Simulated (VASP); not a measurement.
# BaTaCuO5 (P4mm) in VASP: equation of state

How stiff is BaTaCuO5 in PBE, and what volume does it want? The cell is scaled to several volumes.

Program: VASP 6.6.1. These are calculated values, not measurements. Logs are shortened: lines on timing, memory, paths and dates and some standing lists are left out, and cuts for length are marked.

## 1. The structure

Symmetry: P4mm, No. 99, tetragonal system. The conventional cell has a = 3.805 Å, b = 3.805 Å, c = 9.173 Å, α = 90.00°, β = 90.00°, γ = 90.00°. Ta (site symmetry 4mm) has 5 O at 1.87 to 1.95 Å as nearest neighbours. Around Ba (site symmetry 4mm) lie 8 O at 2.68 to 2.90 Å. Around Cu (site symmetry 4mm) lie 4 O at 1.94 Å. O (site symmetry 4mm) is surrounded by 1 Ta at 1.87 Å. O (site symmetry 2mm) is surrounded by 2 Cu at 1.94 Å. Around O (site symmetry 2mm) lie 2 Ta at 1.95 Å.

The cell comes from a database or a generator and needn't be the stable form of this composition.

## 2. Equation of state, PBE, 15.61 Å³/atom (volume scaled by 0.94)

File INCAR:

```
SYSTEM = BaTaCuO5
ALGO     = Normal         ! electronic algorithm
EDIFF    = 1E-7           ! SCF threshold, eV
ENCUT    = 520            ! plane-wave cutoff, eV
GGA      = PE             ! functional
ISIF     = 2              ! what is computed and relaxed
ISMEAR   = -1             ! smearing method
LASPH    = .True.         ! aspherical terms in the spheres
LCHARG   = .False.        ! write CHGCAR
LREAL    = .False.        ! projectors in reciprocal space
LWAVE    = .False.        ! write WAVECAR
NBANDS   = 41             ! bands
NELM     = 80             ! most SCF steps
PREC     = Accurate       ! precision mode
SIGMA    = 0.05           ! smearing width, eV
```

File KPOINTS:

```
k-points
0
Gamma
  7 7 3
  0 0 0
```

File POSCAR:

```
BaTaCuO5
1.0
    3.7276533050      0.0000000000      0.0000000000
    0.0000000000      3.7276533050      0.0000000000
    0.0000000000      0.0000000000      8.9856003557
Ta Ba Cu O
1 1 1 5
Direct
    0.0000000000      0.0000000000      0.7083950000
    0.5000000000      0.5000000000      0.0293030000
    0.0000000000      0.0000000000      0.2753060000
    0.0000000000      0.0000000000      0.9122970000
    0.0000000000      0.5000000000      0.2356750000
    0.5000000000      0.0000000000      0.2356750000
    0.0000000000      0.5000000000      0.6636100000
    0.5000000000      0.0000000000      0.6636100000
```

Potentials or basis: VASP PAW PBE potentials, release 64 (Ta_pv, Ba_sv, Cu, O).

Command:

```sh
$ cat potpaw_PBE.64/Ta_pv/POTCAR potpaw_PBE.64/Ba_sv/POTCAR potpaw_PBE.64/Cu/POTCAR potpaw_PBE.64/O/POTCAR > POTCAR
$ mpirun -np 1 vasp_std > vasp.out
```

OUTCAR:

```text
SYSTEM = BaTaCuO5
   EDIFF = 1E-7
   ENCUT = 520
   GGA = PE
   ISIF = 2
   ISMEAR = -1
   LASPH = .True.
   LREAL = .False.
   NELM = 80
   PREC = Accurate

 Found     20 irreducible k-points:

 Following reciprocal coordinates:
            Coordinates               Weight
  0.000000  0.000000  0.000000      1.000000
  0.142857  0.000000  0.000000      4.000000
  0.285714  0.000000  0.000000      4.000000
  0.428571  0.000000  0.000000      4.000000
  0.142857  0.142857  0.000000      4.000000
  0.285714  0.142857  0.000000      8.000000
   k-points           NKPTS =     20   k-points in BZ     NKDIM =     20   number of bands    NBANDS=     41
   number of dos      NEDOS =    301   number of ions     NIONS =      8
   total plane-waves  NPLWV =  54880
   dimension x,y,z NGX =    28 NGY =   28 NGZ =   70
   dimension x,y,z NGXF=    56 NGYF=   56 NGZF=  140
   ions per type =               1   1   1   5
   NGX,Y,Z   is equivalent  to a cutoff of  12.49, 12.49, 12.95 a.u.
   NGXF,Y,Z  is equivalent  to a cutoff of  24.97, 24.97, 25.90 a.u.
 SYSTEM =  BaTaCuO5
   PREC   = accura    normal or accurate (medium, high low for compatibility)
   ISTART =      0    job   : 0-new  1-cont  2-samecut
   ICHARG =      2    charge: 1-file 2-atom 10-const
   ISPIN  =      1    spin polarized calculation?
   LNONCOLLINEAR =      F non collinear calculations
   LSORBIT =      F    spin-orbit coupling
   LASPH  =      T    aspherical Exc in radial PAW
   ENCUT  =  520.0 eV  38.22 Ry    6.18 a.u.   6.93  6.93 16.71*2*pi/ulx,y,z
   NELM   =     80;   NELMIN=  2; NELMDL= -5     # of ELM steps
   EDIFF  = 0.1E-06   stopping-criterion for ELM
   LREAL  =      F    real-space projection
   EDIFFG = 0.1E-05   stopping-criterion for IOM
   NSW    =      0    number of steps for IOM
   IBRION =     -1    ionic relax: 0-MD 1-quasi-New 2-CG
   NFREE  =      0    steps in history (QN), initial steepest desc. (CG)
   ISIF   =      2    stress and relaxation
   ISYM   =      2    0-nonsym 1-usesym 2-fastsym
   POTIM  = 0.5000    time-step for ionic-motion
   TEBEG  =    0.0;   TEEND  =   0.0 temperature during run
   PSTRESS=    0.0 pullay stress
   NELECT =      62.0000    total number of electrons
   NUPDOWN=      -1.0000    fix difference up-down
   EMIN   =  10.00;   EMAX   =-10.00  energy-range for DOS
   EFERMI =   0.00;   METHOD = LEGACY
   ISMEAR =    -1;   SIGMA  =   0.05  broadening in eV -4-tet -1-fermi 0-gaus
   EFERMI_NEDOS =   21; number of points for ismear=-14 and -15
   IALGO  =     38    algorithm
   IMIX   =      4    mixing-type and parameters
     AMIX     =   0.40;   BMIX     =  1.00
     AMIX_MAG =   1.60;   BMIX_MAG =  1.00
  volume/ion in A,a.u.               =      15.61       105.32
  Fermi-wavevector in a.u.,A,eV,Ry     =   1.296381  2.449805 22.866004  1.680604
  Thomas-Fermi vector in A             =   2.427841
   LORBIT       =      0    0 simple, 1 ext, 2 COOP (PROOUT), +10 PAW based schemes
   GGA     = PE    functional components
   LHFCALC =     F    Hartree Fock is set to
   AEXX    =    0.0000 exact exchange contribution
   IVDW    =     0    specifies the selected vdW correction
   LEPSILON=     F    determine dielectric tensor
   LRPA    =     F    only Hartree local field effects (RPA)
 non-spin polarized calculation
  energy-cutoff  :      520.00
  volume of cell :      124.86
 maximum number of plane-waves:      3386
 NGX is ok and might be reduce to    28
   NGX = 13   NGY = 13   NGZ = 33

 number of electron      61.9999999 magnetization

 Free energy of the ion-electron system (eV)
  ---------------------------------------------------
  ext. energy  EPLUGINS =         0.00000000
  ---------------------------------------------------
  free energy    TOTEN  =       -57.83520520 eV

  energy without entropy =      -57.80561910  energy(sigma->0) =      -57.82041215

 E-fermi :   1.4455     XC(G=0):  -9.6480

 val. band max:        1.4219930225   @ k =   0.4286   0.4286   0.0000
 cond. band min:       1.5041299211   @ k =   0.2857   0.0000   0.0000
 fundamental gap:      0.0821368985
 Fermi energy:         1.4454975075

 k-point     1 :       0.0000    0.0000    0.0000
  band No.  band energies     occupation
      1     -33.0173      2.00000
      2     -32.7527      2.00000
      3     -32.7527      2.00000
      4     -24.2977      2.00000
      5     -16.7442      2.00000
      6     -16.2585      2.00000
[... 33 lines left out ...]
     40       9.0235      0.00000
     41      10.1484      0.00000

 k-point     2 :       0.1429    0.0000    0.0000
  band No.  band energies     occupation
      1     -33.0157      2.00000
      2     -32.7885      2.00000
      3     -32.7513      2.00000
      4     -24.2676      2.00000
      5     -16.6214      2.00000
      6     -16.1769      2.00000
[... 33 lines left out ...]
     40       9.0082      0.00000
     41       9.5829      0.00000

 k-point     3 :       0.2857    0.0000    0.0000
  band No.  band energies     occupation
      1     -33.0120      2.00000
      2     -32.8677      2.00000
      3     -32.7481      2.00000
      4     -24.1986      2.00000
      5     -16.4746      2.00000
      6     -15.9645      2.00000
[... 33 lines left out ...]
     40       9.1515      0.00000
     41       9.3014      0.00000

 k-point     4 :       0.4286    0.0000    0.0000
  band No.  band energies     occupation
      1     -33.0084      2.00000
      2     -32.9304      2.00000
      3     -32.7456      2.00000
      4     -24.1415      2.00000
      5     -16.4289      2.00000
      6     -15.9778      2.00000
[... 33 lines left out ...]
     40       9.2985      0.00000
     41       9.3015      0.00000

 k-point     5 :       0.1429    0.1429    0.0000
  band No.  band energies     occupation
      1     -33.0141      2.00000
      2     -32.7872      2.00000
      3     -32.7869      2.00000
      4     -24.2383      2.00000
      5     -16.4591      2.00000
      6     -16.0977      2.00000
[... 33 lines left out ...]
     40       8.7870      0.00000
     41       9.3704      0.00000

 k-point     6 :       0.2857    0.1429    0.0000
  band No.  band energies     occupation
      1     -33.0104      2.00000
      2     -32.8662      2.00000
      3     -32.7838      2.00000
      4     -24.1710      2.00000
      5     -16.2621      2.00000
      6     -15.9049      2.00000
[... 33 lines left out ...]
     40       8.5442      0.00000
     41       9.3420      0.00000

 [... further k-points ...]

------------------------ aborting loop because EDIFF is reached ----------------------------------------

  FORCE on cell =-STRESS in cart. coord.  units (eV):
  Direction    XX          YY          ZZ          XY          YZ          ZX
  --------------------------------------------------------------------------------------
  -------------------------------------------------------------------------------------
  Total        7.7958802      7.7958802      4.7129893      0.0000000     -0.0000000      0.0000000
  in kB      100.0362980    100.0362980     60.4768148      0.0000000     -0.0000000      0.0000000
  external PRESSURE =      86.8498036 kB  Pullay stress =       0.0000000 kB

 VOLUME and BASIS-vectors are now :
 -----------------------------------------------------------------------------
  energy-cutoff  :      520.00
  volume of cell :      124.86
      direct lattice vectors                 reciprocal lattice vectors
     3.727653305  0.000000000  0.000000000     0.268265291  0.000000000  0.000000000
     0.000000000  3.727653305  0.000000000     0.000000000  0.268265291  0.000000000
     0.000000000  0.000000000  8.985600356     0.000000000  0.000000000  0.111289169

 POSITION                                       TOTAL-FORCE (eV/Angst)
 -----------------------------------------------------------------------------------
      0.00000      0.00000      6.36535        -0.000000      0.000000     -0.285951
      1.86383      1.86383      0.26331         0.000000     -0.000000     -0.352129
      0.00000      0.00000      2.47379         0.000000      0.000000      0.298386
      0.00000      0.00000      8.19754         0.000000      0.000000      1.212168
      0.00000      1.86383      2.11768         0.000000      0.000000      0.094317
      1.86383      0.00000      2.11768         0.000000      0.000000      0.094317
      0.00000      1.86383      5.96293        -0.000000      0.000000     -0.530555
      1.86383      0.00000      5.96293         0.000000      0.000000     -0.530555
 -----------------------------------------------------------------------------------
    total drift:                               -0.000000     -0.000000      0.000865

  FREE ENERGIE OF THE ION-ELECTRON SYSTEM (eV)
  ---------------------------------------------------
  free  energy   TOTEN  =       -57.8352052037 eV

  energy  without entropy=      -57.8056190961  energy(sigma->0) =      -57.82041215
```

It took 2.4 min on 1 thread of Intel Xeon Platinum 8488C (Sapphire Rapids), shared host; peak memory 0.28 GiB.

Results:

```
Free energy            : -57.8352 eV
Pressure               : 8.7 GPa
Largest force          : 1.212 eV/Å
Band gap on the k mesh : none (metal or under the smearing width)
```

Caveat: the run has no spin polarisation; semilocal functionals often make such compounds metallic where correlation or magnetic order opens a gap, which also shifts bond lengths; forces of over 1 eV/Å show positions far from the minimum, so gaps and moduli don't describe the material at rest.

(Part 1 of 2 ends here.)
